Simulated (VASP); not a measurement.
# VASP on Cd2Ni: levels and jobs varied, part 5 of 5

Aim: see what Cd2Ni gives as the level of theory, the job and the settings change. The cell is invented: other elements were put on sites of a known structure type. It may not be a known or stable phase. Left out of this account: 1 further run (relaxation: it ended without a result to show).

VASP 6.6.1, plane waves and PAW; the level of theory is named at each step.

Still holding for the runs below: The k-mesh is coarse for a metal.

So far, pressure (GPa): step 2 (rough relaxation of the start cell, PBE) 0.148; step 3 (second relaxation, PBE) -0.149; step 4 (reference run, PBE) -0.387; step 5 (total energy, forces and stress (LDA + U + SOC, through ASE)) -10.5; step 6 (electric field gradients (optPBE-vdW)) 0.636.

### 8. Relaxing cell and atoms (BLYP, through ASE), changed input

This step: BLYP, spin-polarised from a ferromagnetic start (one magnetic atom a cell); plane waves and PAW (Cd, Ni); invented cell (VASP 6.6.1).

Properties are meant for the cell that this level of theory prefers, so cell and atoms are relaxed first (ISIF = 3) until forces and stress are small; EDIFFG sets the threshold. BLYP comes from molecular chemistry and underbinds dense solids. Some settings are moved from the usual, to see what they do.

Input file run.py:

```python
import numpy as np
from ase.calculators.vasp import Vasp
from ase.io import read

atoms = read('Cd2Ni.cif')

calc = Vasp(
    xc='blyp',
    pp='PBE',
    prec='Accurate',
    encut=400,
    ediff=1e-06,
    nelm=100,
    ismear=0,
    sigma=0.1,
    lreal=False,
    algo='Normal',
    nbands=24,
    ispin=2,
    lmaxmix=4,
    lorbit=11,
    lwave=False,
    lcharg=False,
    ibrion=1,
    nsw=60,
    isif=3,
    ediffg=-0.01,
    potim=0.2,
    pp_version='64',
    setups={'Cd': '', 'Ni': ''},
    kpts=(6, 6, 8),
    gamma=False,
    txt='vasp.out',
    magmom=[0.0, 0.0, 1.0],
)
atoms.calc = calc

print("energy (eV):", round(atoms.get_potential_energy(), 6))
print("Fermi level (eV):", round(calc.get_fermi_level(), 4))
print("forces (eV/A):")
print(np.round(atoms.get_forces(), 4))
print("stress (GPa, Voigt, tension positive):", np.round(atoms.get_stress() * 160.21766, 3))
print("magnetic moment (muB):", round(atoms.get_magnetic_moment(), 3))
print("cell (A, degrees):", np.round(atoms.cell.cellpar(), 4))
print("volume (A^3):", round(atoms.get_volume(), 4))
print("positions:")
print(np.round(atoms.get_scaled_positions(), 5))
```

Input file Cd2Ni.cif:

```cif
data_Cd2Ni
_cell_length_a 4.64801226
_cell_length_b 4.64801227
_cell_length_c 2.84694301
_cell_angle_alpha 90.00000000
_cell_angle_beta 90.00000000
_cell_angle_gamma 120.00000003
_space_group_name_H-M_alt 'P1'
_space_group_name_Hall 'P 1'
_space_group_IT_number 1
loop_
_space_group_symop_operation_xyz
'x,y,z'
loop_
_atom_site_label
_atom_site_type_symbol
_atom_site_symmetry_multiplicity
_atom_site_Wyckoff_symbol
_atom_site_fract_x
_atom_site_fract_y
_atom_site_fract_z
_atom_site_occupancy
Cd1 Cd 1 a 0.3333333300 0.6666666700 0.5000000000 1
Cd2 Cd 1 a 0.6666666700 0.3333333300 0.5000000000 1
Ni1 Ni 1 a 0.0000000000 0.0000000000 0.0000000000 1
```

Potentials, in the order of the species: Cd and Ni (PBE family, release 64).

Launch:

```
> export ASE_VASP_COMMAND="mpirun -np 1 vasp_std"
> python run.py
```

Output:

```text
energy (eV): -4.0926
Fermi level (eV): 4.0141
forces (eV/A):
[[-0.  0.  0.]
 [ 0. -0. -0.]
 [ 0. -0.  0.]]
stress (GPa, Voigt, tension positive): [ 0.015  0.015 -0.066  0.     0.    -0.   ]
magnetic moment (muB): -0.0
cell (A, degrees): [  4.758    4.758    2.9077  90.      90.     120.    ]
volume (A^3): 57.0061
positions:
[[0.33333 0.66667 0.5    ]
 [0.66667 0.33333 0.5    ]
 [0.      0.      0.     ]]
```

Elapsed: 5.9 min, on 1 MPI rank of AMD EPYC 7R43, shared host; peak memory 0.16 GiB.

The INCAR that ASE wrote:

```
AGGAC = 1.000000
AGGAX = 1.000000
ALDAC = 0.000000
ENCUT = 400.000000
POTIM = 0.200000
SIGMA = 0.100000
ALDAX = 1.000000
EDIFF = 1.00e-06
EDIFFG = -1.00e-02
ALGO = Normal
GGA = B5
PREC = Accurate
IBRION = 1
ISIF = 3
ISMEAR = 0
ISPIN = 2
LMAXMIX = 4
LORBIT = 11
NBANDS = 24
NELM = 100
NSW = 60
MAGMOM = 2*0.0000 1*1.0000
LCHARG = .FALSE.
LWAVE = .FALSE.
LREAL = .FALSE.
```

ASE turned this into the KPOINTS:

```
KPOINTS created by Atomic Simulation Environment
0
Monkhorst-Pack
6 6 8
0 0 0
```

vasp.out:

```text
[banner, memory and clock lines left out]
running    1 mpi-ranks, on    1 nodes
 distrk:  each k-point on    1 cores,    1 groups
 distr:  one band on    1 cores,    1 groups

 POSCAR found type information on POSCAR CdNi
 POSCAR found :  2 types and       3 ions
 [... a notice as in an earlier step ...]

 LDA part: xc-table for (Slater(with rela. corr.)+VWN5), standard interpolation
 POSCAR, INCAR and KPOINTS ok, starting setup
 FFT: planning ... GRIDC
 FFT: planning ... GRID_SOFT
 FFT: planning ... GRID
 WAVECAR not read
 entering main loop
       N       E                     dE             d eps       ncg     rms          rms(c)
DAV:   1     0.230948712771E+03    0.23095E+03   -0.14246E+04  4664   0.129E+03
DAV:   2     0.292452089727E+01   -0.22802E+03   -0.21622E+03  4744   0.342E+02
DAV:   3    -0.446073698026E+01   -0.73853E+01   -0.73096E+01  5544   0.779E+01
DAV:   4    -0.451217425121E+01   -0.51437E-01   -0.51429E-01  5400   0.582E+00
DAV:   5    -0.451325523708E+01   -0.10810E-02   -0.10810E-02  5848   0.801E-01    0.817E+00
DAV:   6    -0.447481404565E+01    0.38441E-01   -0.26940E+00  4800   0.221E+01    0.686E+00
DAV:   7    -0.413606412172E+01    0.33875E+00   -0.14090E+00  6184   0.174E+01    0.600E+00
DAV:   8    -0.403681544931E+01    0.99249E-01   -0.22487E-01  5056   0.561E+00    0.196E+00
DAV:   9    -0.403317749483E+01    0.36380E-02   -0.13622E-02  5576   0.113E+00    0.557E-01
DAV:  10    -0.403299571088E+01    0.18178E-03   -0.50762E-04  5552   0.314E-01    0.156E-01
DAV:  11    -0.403300849963E+01   -0.12789E-04   -0.12440E-04  6272   0.117E-01    0.514E-02
DAV:  12    -0.403301939248E+01   -0.10893E-04   -0.35001E-05  5544   0.568E-02    0.265E-02
DAV:  13    -0.403302047419E+01   -0.10817E-05   -0.25016E-06  4408   0.177E-02    0.715E-03
DAV:  14    -0.403302214435E+01   -0.16702E-05   -0.82183E-07  3576   0.949E-03    0.546E-03
DAV:  15    -0.403302222092E+01   -0.76567E-07   -0.31241E-07  2576   0.668E-03
   1 F= -.40330222E+01 E0= -.40308786E+01  d E =-.403302E+01  mag=    -0.0000
 BRION: g(F)=  0.226E-43 g(S)=  0.700E-01
 bond charge predicted
       N       E                     dE             d eps       ncg     rms          rms(c)
DAV:   1    -0.488992083749E+01   -0.85690E+00   -0.10510E+01  4688   0.408E+01    0.792E+00
DAV:   2    -0.678551428929E+01   -0.18956E+01   -0.11163E+01  5152   0.409E+01    0.173E+01
DAV:   3    -0.413280947726E+01    0.26527E+01   -0.47558E+00  5672   0.278E+01    0.311E+00
DAV:   4    -0.409812830216E+01    0.34681E-01   -0.17586E-01  5160   0.405E+00    0.185E+00
DAV:   5    -0.408267156910E+01    0.15457E-01   -0.10174E-02  6240   0.114E+00    0.333E-01
DAV:   6    -0.408243299717E+01    0.23857E-03   -0.70856E-04  6352   0.191E-01    0.535E-02
DAV:   7    -0.408243160281E+01    0.13944E-05   -0.26875E-05  6200   0.562E-02    0.122E-02
DAV:   8    -0.408243384300E+01   -0.22402E-05   -0.24440E-06  4776   0.137E-02    0.366E-03
DAV:   9    -0.408243411006E+01   -0.26706E-06   -0.18953E-07  2888   0.400E-03
   2 F= -.40824341E+01 E0= -.40800752E+01  d E =-.494119E-01  mag=    -0.0000
[...]
3 F= -.40949910E+01 E0= -.40924222E+01  d E =-.125569E-01  mag=    -0.0000
[...]
4 F= -.40951783E+01 E0= -.40925884E+01  d E =-.187248E-03  mag=    -0.0000
 BRION: g(F)=  0.757E-45 g(S)=  0.102E-04 retain N=  1 mean eig= 2.06
 eig:   2.058
 bond charge predicted
       N       E                     dE             d eps       ncg     rms          rms(c)
DAV:   1    -0.409527538389E+01   -0.97366E-04   -0.15071E-03  5232   0.409E-01    0.801E-02
DAV:   2    -0.409549410492E+01   -0.21872E-03   -0.10589E-03  5024   0.422E-01    0.176E-01
DAV:   3    -0.409519563050E+01    0.29847E-03   -0.58297E-04  5376   0.317E-01    0.257E-02
DAV:   4    -0.409518998186E+01    0.56486E-05   -0.14531E-05  5216   0.357E-02    0.138E-02
DAV:   5    -0.409518760332E+01    0.23785E-05   -0.16052E-06  3624   0.156E-02    0.200E-03
DAV:   6    -0.409518751258E+01    0.90731E-07   -0.42403E-07  2424   0.765E-03
   5 F= -.40951875E+01 E0= -.40925999E+01  d E =-.921666E-05  mag=     0.0000
 BRION: g(F)=  0.473E-43 g(S)=  0.389E-05 retain N=  2 mean eig= 3.87
 eig:   2.156  5.584
 reached required accuracy - stopping structural energy minimisation
```

OUTCAR, selected parts (step 8):

```text
   k-points           NKPTS =     48   k-points in BZ     NKDIM =     48   number of bands    NBANDS=     24

   NELECT =      34.0000    total number of electrons

 E-fermi :   4.0141

 spin component 1
 k-point     1 :       0.0833    0.0833    0.0625
  band No.  band energies     occupation
    ...
     12       2.1089      1.00000
     13       2.3834      1.00000
     14       2.5023      1.00000
     15       3.3911      1.00000
     16       3.4021      1.00000
     17       4.5953      0.00000
     18       4.7149      0.00000
     19       6.6285      0.00000
     20       7.0149      0.00000
     21       8.9939      0.00000
    ...

 k-point     2 :       0.2500    0.0833    0.0625
  band No.  band energies     occupation
    ...
     14       2.6006      1.00000
     15       3.2030      1.00000
     16       3.3670      1.00000
     17       3.4484      1.00000
     18       3.8170      0.99734
     19       6.1236      0.00000
     20       8.9928      0.00000
     21      11.3251      0.00000
     22      12.6313      0.00000
     23      13.8988      0.00000
    ...

  Total       -0.0053515     -0.0053515      0.0233902      0.0000000      0.0000000     -0.0000000
  in kB       -0.1504059     -0.1504059      0.6573919      0.0000000      0.0000000     -0.0000000
  external PRESSURE =       0.1188601 kB  Pullay stress =       0.0000000 kB

 POSITION                                       TOTAL-FORCE (eV/Angst)
 -----------------------------------------------------------------------------------
     -0.00000      2.74703      1.45383        -0.000000      0.000000      0.000000
      2.37899      1.37351      1.45383         0.000000     -0.000000     -0.000000
      0.00000      0.00000     -0.00000         0.000000     -0.000000      0.000000
 -----------------------------------------------------------------------------------
    total drift:                               -0.000000      0.000000      0.000000

  FREE ENERGIE OF THE ION-ELECTRON SYSTEM (eV)
  ---------------------------------------------------
  free  energy   TOTEN  =        -4.0951875126 eV

  energy  without entropy=       -4.0900123708  energy(sigma->0) =       -4.09259994

 magnetization (x)
# of ion       s       p       d       tot
------------------------------------------
    1       -0.000  -0.000  -0.000  -0.000
    2       -0.000  -0.000  -0.000  -0.000
    3        0.000   0.000   0.000   0.000
--------------------------------------------------
tot          0.000  -0.000   0.000   0.000

[... 5 parts as in an earlier step ...]

[... 13 further parts left out ...]
```

CONTCAR:

```
Cd Ni
   1.00000000000000
     4.7579885136652171   -0.0000000001976988   -0.0000000000000000
    -2.3789942642796342    4.1205389318256156    0.0000000000000000
     0.0000000000000000    0.0000000000000000    2.9076596991917936
  Cd              Ni
     2     1
Direct
     0.3333333300000021    0.6666666699999979    0.5000000000000000
     0.6666666699999979    0.3333333300000021    0.5000000000000000
     0.0000000000000000    0.0000000000000000   -0.0000000000000000
```

Step by step:

| step | energy less that of the first step (eV) | largest force (eV/Å) | pressure (GPa) | volume (Å³) |
| --- | --- | --- | --- | --- |
| 1 | 0.0000 | 0.0000 | 5.71 | 53.27 |
| 2 | -0.0494 | 0.0000 | 2.38 | 55.24 |
| 3 | -0.0620 | 0.0000 | 0.27 | 56.79 |
| 4 | -0.0622 | 0.0000 | 0.03 | 56.99 |
| 5 | -0.0622 | 0.0000 | 0.01 | 57.01 |

| conventional cell, symmetrised | before | after | change |
| --- | --- | --- | --- |
| a (Å) | 4.648 | 4.758 | +2.4 % |
| b (Å) | 4.648 | 4.758 | +2.4 % |
| c (Å) | 2.847 | 2.908 | +2.1 % |
| volume (Å³/atom) | 17.76 | 19.00 | +7.0 % |

Final coordinates:

```cif
data_structure
_symmetry_space_group_name_H-M 'P 1'
_symmetry_Int_Tables_number 1
_cell_length_a 4.7580
_cell_length_b 4.7580
_cell_length_c 2.9077
_cell_angle_alpha 90.000
_cell_angle_beta 90.000
_cell_angle_gamma 120.000
_cell_volume 57.01
loop_
_atom_site_label
_atom_site_type_symbol
_atom_site_fract_x
_atom_site_fract_y
_atom_site_fract_z
_atom_site_occupancy
Cd1 Cd 0.33333 0.66667 0.50000 1
Cd2 Cd 0.66667 0.33333 0.50000 1
Ni3 Ni 0.00000 0.00000 0.00000 1
```

Numbers from this step:

| Item | Value |
| --- | --- |
| irreducible k-points | 48 |
| free energy (TOTEN) | -4.095 eV |
| energy at zero smearing | -4.093 eV |
| Fermi energy | 4.014 eV |
| pressure | 0.01189 GPa |
| SCF cycles over all ionic steps | 46 |

It ends with forces that vanish by symmetry and a pressure of 0.01 GPa.

### 9. Summary of results

| Quantity | Value |
| --- | --- |
| pressure (PBE, 6×6×8 mesh, ferromagnetic start) | -0.387 GPa |
| moment of the cell (PBE, 6×6×8 mesh, ferromagnetic start) | 0 μB |
| pressure (LDA + U + SOC, 5×5×6 mesh, ferromagnetic start) | -10.5 GPa (xx, yy, zz: -11.47, -11.47, -8.56) |
| largest field gradient Vzz (optPBE-vdW, 6×6×8 mesh, ferromagnetic start) | 46.61 V/Å² on Cd1 |
| volume after BFGS (PBEsol + D3, 6×6×8 mesh, ferromagnetic start) | 16.3 Å³/atom |

Total energies from different functionals or data sets have different zeros and can't be compared. Second relaxation: The cell shrank by 0.5 % in volume. Total energy, forces and stress (LDA + U + SOC, through ASE): Of the spin moment in the PAW sphere by atom, the largest in size is 0.0495 μB, on Ni3. Total energy, forces and stress (LDA + U + SOC, through ASE): Of the orbital moment by atom, the largest in size is 0.0149 μB, on Ni3. Total energy, forces and stress (LDA + U + SOC, through ASE): Of the on-site spin-orbit energy by atom, the largest in size is -0.0661 eV, on Cd1; means by element: Cd -0.0661, Ni -0.0218. Relaxing cell and atoms (BLYP, through ASE), changed input: The cell grew by 7.0 % in volume. The k-sampling is coarse for a metal, so the Fermi level, moments, pressures and the shape of the cell carry errors. Only the typed magnetic starts were tried, so the magnetic ground state may differ and with it the other results. In such a metal, moments, volume and the states at the Fermi level hinge on the chosen U. No search among competing phases was made. All values are for a static lattice at zero temperature.

[Lines on the potential files, build, host, timing and source positions are cut from VASP's logs without a mark.]

[Logs are printed without paths, hosts, clocks, repeated set-up lines and the standing remarks that a program may print on its own settings, such as how far it seeks lower states.]

[Hosts, paths, dates, database ids (printed as entryN), source tags and the programs' standing remarks are cut or masked in the printed files.]

[A measured line is paired with the nearest computed mode of its activity, which favours agreement.]

[In band tables of VASP the shares of atoms and orbitals are scaled to a sum of 1 inside the atoms' spheres.]
